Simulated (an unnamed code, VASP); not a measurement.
**CuI (Marshite): VASP beside the unnamed code**

Aim: how closely do two programs agree when they are given the same cell, functional and k mesh? The cell comes out of the VASP series on this material, whose earlier steps may have relaxed, scaled or displaced it; both programs get it as it stands.

Calculated with the unnamed code; plane waves, with VASP 6.6.1 beside it; relaxation of cell and atoms at PBEsol with D3(BJ) and relaxation of cell and atoms at r2SCAN with rVV10.

## Step 1: Set-up

The structure is cubic, space group F-43m (No. 216). The conventional cell has a = 5.863 Å, b = 5.863 Å, c = 5.863 Å, α = 90.00°, β = 90.00°, γ = 90.00°. Nearest to I lie 4 Cu at 2.54 Å. Nearest to Cu lie 4 I at 2.54 Å. Farther neighbours and most contacts between anions are not listed.

Coordinates:

```cif
data_structure
_symmetry_space_group_name_H-M 'P 1'
_symmetry_Int_Tables_number 1
_cell_length_a 4.1460
_cell_length_b 4.1460
_cell_length_c 4.1460
_cell_angle_alpha 60.000
_cell_angle_beta 60.000
_cell_angle_gamma 60.000
_cell_volume 50.39
loop_
_atom_site_label
_atom_site_type_symbol
_atom_site_fract_x
_atom_site_fract_y
_atom_site_fract_z
_atom_site_occupancy
I1 I 0.00000 0.00000 0.00000 1
Cu2 Cu 0.75000 0.75000 0.75000 1
```

## Step 2: unnamed code: relaxation of cell and atoms, PBEsol with D3(BJ)

The unnamed code runs on its default PAW (the set named soft_2) files.

The relaxed volume is the usual yardstick between codes: its relative difference is about their pressure difference at one cell divided by the bulk modulus.

File input.yaml:

```yaml
crystal:
  lattice:
    - [0.0, 2.9316378441, 2.9316378441]
    - [2.9316378441, 0.0, 2.9316378441]
    - [2.9316378441, 2.9316378441, 0.0]
  atoms:
    - { symbol: I, position: [0.0, 0.0, 0.0] }
    - { symbol: Cu, position: [0.75, 0.75, 0.75] }
hamiltonian:
  xc: pbesol
  pseudopotentials: { kind: paw }
  dispersion: d3bj
kpoints:
  mp_grid: { grid: [6, 6, 6] }
scf:
  occupations: { method: gaussian, width: 0.03 }
relax:
  f_tol: 0.01
  max_steps: 60
  cell: { stress_tol: 0.05 }
output:
  forces: true
  stress: true
  write_density: true
  write_potential: true
  elf: true
  volumetric_format: npy
```

Started as:

```bash
dft run input.yaml --threads 4 --pin off --max-ram 9216MiB --backend cpu --events-out ev --progress --plain --runs-dir out
```

Numbers of over 12 decimals in the logs are rounded to 6 here.

The log of the run:

```text
Engine: dft, aarch64-unknown-linux-gnu
Pseudopotentials: kind: paw
Pseudopotential: I, paw, valence charge 17, recommended cutoff 420 eV (normal), I.paw
Pseudopotential: Cu, paw, valence charge 19, recommended cutoff 420 eV (normal), Cu.paw
Functional definition: PBEsol
  exchange = pbesol_x
  correlation = pbesol_c
Crystal: 2 atoms, lattice volume = 50.392 Å³
Basis set: ecut = 420 eV, 941 PW (Γ), exchange–correlation on 60×60×60 points (8 copies of the dense FFT grid, shifted against one another)
Bands: 22, of which v1, the nominal top of the filled ones, is band 18 counted from 1 (17 counted from 0)
Symmetry: 24 space group operations
Space group: F-43m (ITA 216), of the structure as read, at distance tolerance 3.7e-5 Å
k-points: 16 of 216 (time reversal used)
Non-local potential: I, projectors of the file, l = 0: 2, l = 1: 2, l = 2: 2, l = 3: 2
Non-local potential: Cu, projectors of the file, l = 0: 3, l = 1: 2, l = 2: 3, l = 3: 1
PAW form: soft (Blöchl's): semilocal exchange-correlation on the pseudo side does not see the compensation charge
PAW frozen core: I, regenerated for the run's functional, and the local potential with it (the file was generated under x = pbe(κ = 0.804, μ = 0.219515), c = pbe(β = 0.066725))
PAW frozen core: Cu, regenerated for the run's functional, and the local potential with it (the file was generated under x = pbe(κ = 0.804, μ = 0.219515), c = pbe(β = 0.066725))
PAW one-centre angular grid: I, 590 points (default); XC on 64 Gauss nodes
PAW one-centre angular grid: Cu, 590 points (default); XC on 64 Gauss nodes
Initial density: superposition of atomic densities (neutral atoms: chi_scale 0, normalization atom), corrected by the library's trained network
Initial wavefunctions: pseudopotential atomic-orbital guess
Functional: x = pbesol(κ = 0.804, μ = 0.123457), c = pbesol(β = 0.046)
SCF iter   1: F=—  HF=-14021.985628 eV  |F-HF|=—  |Δ(HF+E_count)|=         —  Δρ=9.25e-3  dr2=2.50e-2  ethr=1.77e-3  ⟨swp⟩=6.1  Hψ=1725  notcnv=0
preconditioner: auto → none  [insulator: Δε(μ)=1.198 eV  Ē_g=9.363 eV  σ=0.030 eV  W_gap=1.00  n_scr=14 (ndim 8)  ℏωp=22.2 eV  f_vac=0.149  D(μ)=0.00/eV (n_scr^D=0)  ε∞_Penn≈6.6]
SCF iter   2: F=—  HF=-14021.991000 eV  |F-HF|=—  |Δ(HF+E_count)|=   5.37e-3  Δρ=1.22e-2  dr2=4.83e-2  ethr=6.95e-5  ⟨swp⟩=2.6  Hψ=844  notcnv=0
SCF iter   3: F=—  HF=-14021.978977 eV  |F-HF|=—  |Δ(HF+E_count)|=   1.20e-2  Δρ=1.73e-3  dr2=8.08e-4  ethr=6.95e-5  ⟨swp⟩=2.1  Hψ=672  notcnv=0
SCF iter   4: F=—  HF=-14021.978917 eV  |F-HF|=—  |Δ(HF+E_count)|=   5.95e-5  Δρ=3.61e-4  dr2=3.28e-5  ethr=2.24e-6  ⟨swp⟩=2.0  Hψ=536  notcnv=0
SCF iter   5: F=—  HF=-14021.978933 eV  |F-HF|=—  |Δ(HF+E_count)|=   1.57e-5  Δρ=4.14e-5  dr2=4.79e-7  ethr=9.11e-8  ⟨swp⟩=2.1  Hψ=450  notcnv=0
SCF iter   6: F=-14021.978932 eV  HF=-14021.978932 eV  |F-HF|=2.20e-9  |Δ(HF+E_count)|=   2.90e-7  Δρ=6.91e-6  dr2=2.85e-8  ethr=2.78e-10  ⟨swp⟩=9.2  Hψ=2397  notcnv=0
SCF 1 converged in 6 iterations: F = -14021.978932 eV  dr2 = 2.85e-8
  Residual-converged pass: ⟨swp⟩=1.0  Hψ=416  notcnv=0  max |occ|·‖R‖ = 6.9e-9 eV (tolerance 1.0e-8 eV)  dr2=2.85e-8  dr2_onsite=2.90e-8  max |Δocc| = 3.3e-210
  greatest PAW one-centre occupation: 1.000 electrons in one spin orbital (limit 2), on the Cu atom at site 1 (counted from 0), in its partial waves of l = 0
relax step   1: F+E_penalty+E_count = -14021.97893241 eV  Δ(F+E_penalty+E_count) = +0.000e0 eV  max|allowed force component| = 5.782e-17 eV/Å  Δτ_max = 0.0000 Å  P = -0.061 GPa  Ω = 50.392 Å³  (6 SCF iters, dr2 threshold 1.00e-7 eV, accepted)
[...]
relax step   2: F+E_penalty+E_count = -14021.97895883 eV  Δ(F+E_penalty+E_count) = -2.642e-5 eV  max|allowed force component| = 1.041e-17 eV/Å  Δτ_max = 0.0000 Å  P = -0.004 GPa  Ω = 50.340 Å³  energy of the carried Pulay correction = +1.601e-5 eV  (5 SCF iters, dr2 threshold 9.22e-9 eV, accepted)
[...]
relax step   3: F+E_penalty+E_count = -14021.97895883 eV  Δ(F+E_penalty+E_count) = -3.947e-10 eV  max|allowed force component| = 1.012e-17 eV/Å  Δτ_max = 0.0000 Å  P = -0.004 GPa  Ω = 50.340 Å³  stress off target by 4.04e-3 GPa  SCF on the basis re-selected at this cell (its energy is not comparable with the rows above)  (4 SCF iters)
basis re-selected at this cell: Δ(F+E_penalty+E_count) = -3.947e-10 eV, ΔP = -0.000 GPa vs the last step (what re-selecting the basis moved, of the pressure what is left beyond the Pulay correction that the steps carried, after the strain that the cell walked since its last selection, with what the two solves' SCF thresholds leave and, on support functions, any second-order correction that the steps lacked; it is no  [...]
SCF converged after 4 iterations
Free energy (F): -14021.978959 eV
Harris-Foulkes:  -14021.978959 eV  (|F-HF|=3.64e-12)
Internal energy: -14021.978959 eV  (E = F + TS)
E sigma→0 (E₀):  -14021.978959 eV
Fermi energy:    10.203396 eV
--- Per-component energies (eV) ---
  E_band       = -828.931504
  E_kinetic    = 491.545452
  E_local      = -7378.889784  (includes V_loc(G=0)·N_el)
  E_nonlocal   = 315.695137
  E_hartree    = 3436.182277
  E_xc         = -214.874080
  E_vxc        = -242.186195  (∫ρ·V_xc dr)
  E_paw        = -6374.447329  (= ΣΔE_a)
  E_vpaw       = -887.461247  (= ΣTr[D̂ρ^β])
  E_aug_tail   = 0.000295  (compensation charges beyond the density's cutoff)
  E_ewald      = -4297.103055
  E_disp       = -0.706215  (pairwise vdW)
  E_core_change = 0.618344  (= ΣΔE_core)
  E_smearing   = -0.000000  (= −TS)
  E_closure    = 0.000000  (closes the sum)
  Σ components = -14021.978959   (vs F -14021.978959, Δ=0.00e0)
--- Forces (eV/Å), atoms counted from 1 ---
  atom   1  I      0.00000000     0.00000000     0.00000000
  atom   2  Cu     0.00000000     0.00000000     0.00000000
  max |Σ_I F_I| component: 6.13e-17 eV/Å
--- Stress (GPa, compression-positive) ---
       -0.004042      -0.000000      -0.000000
       -0.000000      -0.004042      -0.000000
       -0.000000       0.000000      -0.004042
  P = ⅓ Tr σ = -0.0040 GPa (-0.040 kbar)
--- Band table (eV; the first three rows and the last of 16) ---
  k-point 0: bands = [... 14 lower, 7.2265, 9.5590, 9.5590, 9.5590, 10.8470, 14.2788, 14.2788, 14.2788]
  k-point 1: bands = [... 14 lower, 7.2146, 8.4757, 9.3097, 9.3097, 11.7888, 14.4068, 14.6800, 14.6800]
  k-point 2: bands = [... 14 lower, 7.2268, 7.5915, 8.8749, 8.8749, 11.8210, 14.9463, 14.9463, 16.2043]
  k-point 15: bands = [... 14 lower, 7.1734, 7.3252, 7.5637, 7.8948, 13.2267, 13.5552, 16.7900, 16.8629]
--- Relaxed structure (2 steps of the walk, 2 accepted, 1 SCFs on fresh bases) ---
  F+E_penalty+E_count = -14021.97895883 eV   max|allowed force component| = 1.012e-17 eV/Å   (the final SCF, on the basis selected at the relaxed cell)
  cell:  # Å, volume = 50.3403 Å³
    - [0, 2.930637, 2.930637]
    - [2.930637, 0, 2.930637]
    - [2.930637, 2.930637, 0]
  atoms:
    - { symbol: I, position: [0, 0, 0] }
    - { symbol: Cu, position: [0.750000, 0.750000, 0.750000] }
```

Run time: 1.7 s. Hardware: 4 threads of Arm Neoverse V2, shared host; peak memory 0.37 GiB; 5.2 s of CPU time.

## Step 3: VASP: relaxation of cell and atoms, PBEsol with D3(BJ)

The same cell, functional, mesh and smearing now go to VASP, with its own data sets and cutoff.

Lines of VASP's logs that name or quote its potential files are left out.

File INCAR:

```
SYSTEM = CuI
PREC = Accurate
ENCUT = 450
EDIFF = 1E-07
NELM = 100
ISMEAR = 0
SIGMA = 0.03
LREAL = .FALSE.
ALGO = Normal
GGA = PS
IVDW = 12
NBANDS = 15
LORBIT = 11
LWAVE = .FALSE.
LCHARG = .FALSE.
KPAR = 2
IBRION = 2
NSW = 50
ISIF = 3
EDIFFG = -0.002
```

File POSCAR:

```
CuI
1.0
    0.0000000000      2.9316378441      2.9316378441
    2.9316378441      0.0000000000      2.9316378441
    2.9316378441      2.9316378441      0.0000000000
I Cu
1 1
Direct
    0.0000000000      0.0000000000      0.0000000000
    0.7500000000      0.7500000000      0.7500000000
```

File KPOINTS:

```
Automatic mesh
0
Gamma
6 6 6
0 0 0
```

The projector-augmented-wave data sets are I and Cu (PBE family, release 64).

Started as:

```bash
mpirun -np 2 vasp_std
```

The log of the run:

```text
[banner, memory and clock lines left out]
running    2 mpi-ranks, on    1 nodes
 distrk:  each k-point on    1 cores,    2 groups
 distr:  one band on    1 cores,    1 groups

 POSCAR found type information on POSCAR I Cu
 POSCAR found :  2 types and       2 ions
|                                                                             |
|               ----> ADVICE to this user running VASP <----                  |
|                                                                             |
|     You enforced a specific xc type in the INCAR file but a different       |
|     [... a line on the potential file left out ...]
|     I HOPE YOU KNOW WHAT YOU ARE DOING!                                     |
|                                                                             |

 LDA part: xc-table for (Slater+PW92), standard interpolation
 POSCAR, INCAR and KPOINTS ok, starting setup
 FFT: planning ... GRIDC
 FFT: planning ... GRID_SOFT
 FFT: planning ... GRID
 WAVECAR not read
 entering main loop
       N       E                     dE             d eps       ncg     rms          rms(c)
DAV:   1     0.899242078351E+02    0.89924E+02   -0.69027E+03   480   0.114E+03
DAV:   2    -0.625170048791E+00   -0.90549E+02   -0.82802E+02   508   0.229E+02
DAV:   3    -0.651130958122E+01   -0.58861E+01   -0.58027E+01   620   0.625E+01
DAV:   4    -0.666923018267E+01   -0.15792E+00   -0.15785E+00   572   0.985E+00
DAV:   5    -0.667722714471E+01   -0.79970E-02   -0.79967E-02   734   0.252E+00    0.662E+00
DAV:   6    -0.657495944962E+01    0.10227E+00   -0.48477E+00   487   0.632E+01    0.431E+00
DAV:   7    -0.630450722688E+01    0.27045E+00   -0.11281E+00   543   0.385E+01    0.189E+00
DAV:   8    -0.630575320512E+01   -0.12460E-02   -0.74148E-02   750   0.514E+00    0.681E-01
DAV:   9    -0.630058949458E+01    0.51637E-02   -0.18238E-02   586   0.407E+00    0.252E-01
DAV:  10    -0.630070345784E+01   -0.11396E-03   -0.89171E-04   628   0.247E-01    0.203E-01
DAV:  11    -0.630061013631E+01    0.93322E-04   -0.30382E-04   644   0.577E-01    0.496E-02
DAV:  12    -0.630061875600E+01   -0.86197E-05   -0.12513E-04   769   0.217E-01    0.462E-02
DAV:  13    -0.630061940171E+01   -0.64571E-06   -0.53832E-06   592   0.165E-02    0.444E-02
DAV:  14    -0.630061984830E+01   -0.44658E-06   -0.79467E-07   620   0.123E-02    0.742E-03
DAV:  15    -0.630061929284E+01    0.55546E-06   -0.15801E-06   683   0.394E-02    0.199E-02
DAV:  16    -0.630061890887E+01    0.38397E-06   -0.65202E-07   769   0.178E-02    0.104E-02
DAV:  17    -0.630061866880E+01    0.24007E-06   -0.13647E-07   340   0.122E-02    0.219E-03
DAV:  18    -0.630061870353E+01   -0.34737E-07   -0.46486E-08   317   0.162E-03
   1 F= -.70059250E+01 E0= -.70059250E+01  d E =-.700592E+01
 curvature:   0.00 expect dE= 0.000E+00 dE for cont linesearch  0.000E+00
 trial: gam= 0.00000 g(F)=  0.492E-46 g(S)=  0.676E-04 ort = 0.000E+00 (trialstep = 0.100E+01)
 search vector abs. value=  0.676E-04
 bond charge predicted
       N       E                     dE             d eps       ncg     rms          rms(c)
DAV:   1    -0.630047431491E+01    0.14435E-03   -0.19741E-02   480   0.332E+00    0.292E-01
DAV:   2    -0.629971620363E+01    0.75811E-03   -0.11698E-02   480   0.344E+00    0.130E-01
DAV:   3    -0.629915153701E+01    0.56467E-03   -0.24183E-03   480   0.169E+00    0.510E-02
DAV:   4    -0.629910728960E+01    0.44247E-04   -0.14124E-04   572   0.104E-01    0.182E-02
DAV:   5    -0.629910512277E+01    0.21668E-05   -0.52892E-06   677   0.534E-02    0.163E-02
DAV:   6    -0.629910404712E+01    0.10756E-05   -0.10796E-06   748   0.117E-02    0.691E-03
DAV:   7    -0.629910371479E+01    0.33234E-06   -0.44146E-07   668   0.257E-02    0.137E-03
DAV:   8    -0.629910371795E+01   -0.31584E-08   -0.17800E-07   388   0.270E-03
   2 F= -.70059445E+01 E0= -.70059445E+01  d E =-.195352E-04
 trial-energy change:   -0.000020  1 .order   -0.000022   -0.000068    0.000023
 step:   0.7083(harm=  0.7453)  dis= 0.00000  next Energy=    -7.005948 (dE=-0.230E-04)
 bond charge predicted
       N       E                     dE             d eps       ncg     rms          rms(c)
DAV:   1    -0.629967198935E+01   -0.56827E-03   -0.16839E-03   480   0.971E-01    0.846E-02
DAV:   2    -0.629960552567E+01    0.66464E-04   -0.97313E-04   480   0.100E+00    0.371E-02
DAV:   3    -0.629955948220E+01    0.46043E-04   -0.20044E-04   480   0.482E-01    0.151E-02
DAV:   4    -0.629955554394E+01    0.39383E-05   -0.12360E-05   610   0.342E-02    0.534E-03
DAV:   5    -0.629955532783E+01    0.21611E-06   -0.36328E-07   630   0.132E-02    0.470E-03
DAV:   6    -0.629955519609E+01    0.13174E-06   -0.54926E-08   268   0.479E-03    0.148E-03
DAV:   7    -0.629955517600E+01    0.20093E-07   -0.44182E-08   240   0.509E-03
   3 F= -.70059479E+01 E0= -.70059479E+01  d E =-.228848E-04
 curvature:  -0.36 expect dE=-0.264E-08 dE for cont linesearch -0.264E-08
 trial: gam= 0.00000 g(F)=  0.310E-46 g(S)=  0.724E-08 ort =-0.700E-06 (trialstep = 0.942E+00)
 search vector abs. value=  0.734E-08
 reached required accuracy - stopping structural energy minimisation
```

Parts of OUTCAR (step 3):

```text
ion  position               nearest neighbor table
   1  0.000  0.000  0.000-   2 2.54   2 2.54   2 2.54   2 2.54
   2  0.750  0.750  0.750-   1 2.54   1 2.54   1 2.54   1 2.54

  LATTYP: Found a face centered cubic cell.
 ALAT       =     5.8632756882

 Subroutine GETGRP returns: Found 24 space group operations
 (whereof 24 operations were pure point group operations)

The static configuration has the point symmetry T_d .

 Found     16 irreducible k-points:

   k-points           NKPTS =     16   k-points in BZ     NKDIM =     16   number of bands    NBANDS=     15

   dimension x,y,z NGX =    30 NGY =   30 NGZ =   30
   dimension x,y,z NGXF=    60 NGYF=   60 NGZF=   60

   ENCUT  =  450.0 eV  33.07 Ry    5.75 a.u.   7.17  7.17  7.17*2*pi/ulx,y,z

   NELECT =      18.0000    total number of electrons

 k-points in reciprocal lattice and weights: Automatic mesh
   0.00000000  0.00000000  0.00000000       0.005
   0.16666667  0.00000000  0.00000000       0.037
   0.33333333  0.00000000  0.00000000       0.037
   0.50000000  0.00000000  0.00000000       0.019
   0.16666667  0.16666667  0.00000000       0.028
   0.33333333  0.16666667  0.00000000       0.111
   0.50000000  0.16666667  0.00000000       0.111
  -0.33333333  0.16666667  0.00000000       0.111
  -0.16666667  0.16666667  0.00000000       0.056
[...]
-0.33333333  0.33333333  0.16666667       0.111
  -0.33333333  0.50000000  0.16666667       0.056

 Edisp (eV)   -0.70684

 average (electrostatic) potential at core
       1 -91.3273       2 -65.0065

 E-fermi :   5.5968

 k-point     1 :       0.0000    0.0000    0.0000
  band No.  band energies     occupation
    ...
      5       3.1112      2.00000
      6       3.1112      2.00000
      7       5.4503      2.00000
      8       5.4503      2.00000
      9       5.4503      2.00000
     10       6.7643      0.00000
     11      10.1569      0.00000
     12      10.1569      0.00000
     13      10.1569      0.00000
     14      13.6194      0.00000
    ...

 k-point     2 :       0.1667    0.0000    0.0000
  band No.  band energies     occupation
    ...
      5       3.0992      2.00000
      6       3.0992      2.00000
      7       4.3644      2.00000
      8       5.2009      2.00000
      9       5.2009      2.00000
     10       7.7029      0.00000
     11      10.2961      0.00000
     12      10.5561      0.00000
     13      10.5561      0.00000
     14      14.2072      0.00000
    ...

 k-point     3 :       0.3333    0.0000    0.0000
  band No.  band energies     occupation
    ...
      5       3.1111      2.00000
      6       3.1111      2.00000
      7       3.4767      2.00000
      8       4.7662      2.00000
      9       4.7662      2.00000
     10       7.7284      0.00000
     11      10.8172      0.00000
     12      10.8172      0.00000
     13      12.1056      0.00000
     14      14.0190      0.00000
    ...

 Edisp (eV)   -0.70639

  Total       0.00032     0.00032     0.00032    -0.00000     0.00000     0.00000
  in kB       0.01007     0.01007     0.01007    -0.00000     0.00000     0.00000
  external pressure =        0.01 kB  Pullay stress =        0.00 kB

  energy-cutoff  :      450.00
  volume of cell :       50.31
      direct lattice vectors                 reciprocal lattice vectors
     0.000000000  2.930107235  2.930107235    -0.170642219  0.170642219  0.170642219
     2.930107235 -0.000000000  2.930107235     0.170642219 -0.170642219  0.170642219
     2.930107235  2.930107235  0.000000000     0.170642219  0.170642219 -0.170642219

 POSITION                                       TOTAL-FORCE (eV/Angst)
 -----------------------------------------------------------------------------------
      0.00000      0.00000      0.00000        -0.000000     -0.000000      0.000000
      4.39516      4.39516      4.39516         0.000000      0.000000     -0.000000
 -----------------------------------------------------------------------------------
    total drift:                               -0.000001     -0.000001     -0.000001

  FREE ENERGIE OF THE ION-ELECTRON SYSTEM (eV)
  ---------------------------------------------------
  free  energy   TOTEN  =        -7.0059478667 eV

  energy  without entropy=       -7.0059478667  energy(sigma->0) =       -7.00594787

 reached required accuracy - stopping structural energy minimisation

 total charge
# of ion       s       p       d       tot
------------------------------------------
    1        1.488   2.773   0.071   4.331
    2        0.367   0.331   9.320  10.017
--------------------------------------------------
tot          1.854   3.103   9.390  14.348

[... 3 further parts left out ...]
```

CONTCAR:

```
CuI
   1.00000000000000
     0.0000000000000000    2.9301072348635930    2.9301072348635930
     2.9301072348635930   -0.0000000000000000    2.9301072348635930
     2.9301072348635930    2.9301072348635930    0.0000000000000000
  I               Cu
     1     1
Direct
     0.0000000000000000    0.0000000000000000    0.0000000000000000
     0.7500000000000000    0.7500000000000000    0.7500000000000000
```

The run keeps the 24 symmetry operations of its start, so it cannot find a distortion of lower symmetry.

## Step 4: Differences

Known differences besides the PAW data sets themselves: both relaxations stop at a tolerance, which leaves soft axes loose, and VASP keeps its plane-wave basis; the data sets hold 36 valence electrons in the unnamed code (default PAW (the set named soft_2) files) and 18 in VASP; the cutoff is 420 eV in the unnamed code and 450 eV in VASP; the unnamed code makes its cores anew for this functional, VASP keeps those of its PBE data sets; VASP leaves aspherical gradient terms in its spheres out (LASPH is not set), the unnamed code keeps them; the unnamed code adds a Pulay correction to the stress that steers its cell, VASP none. Total energies have different zeros and are not compared.

Compared:

```csv
quantity,unnamed code,VASP,difference
volume (Å³),50.34,50.31,+0.05 %
"edge a after relaxation, in the typed setting (Å)",4.144,4.144,+0.02 %
```

The walks stopped with 0.00 GPa left in the unnamed code and 0.00 GPa in VASP; each walk ends within a tolerance, so the volume difference is uncertain by about these residues over the bulk modulus, most in soft cells.

(Part 1 of 2 ends here.)

[Lines on the potential files, build, host, timing and source positions are cut from VASP's logs without a mark.]

[Logs are printed without paths, hosts, clocks, repeated set-up lines and the standing remarks that a program may print on its own settings, such as how far it seeks lower states.]

[Hosts, paths, dates, database ids (printed as entryN), source tags and the programs' standing remarks are cut or masked in the printed files.]
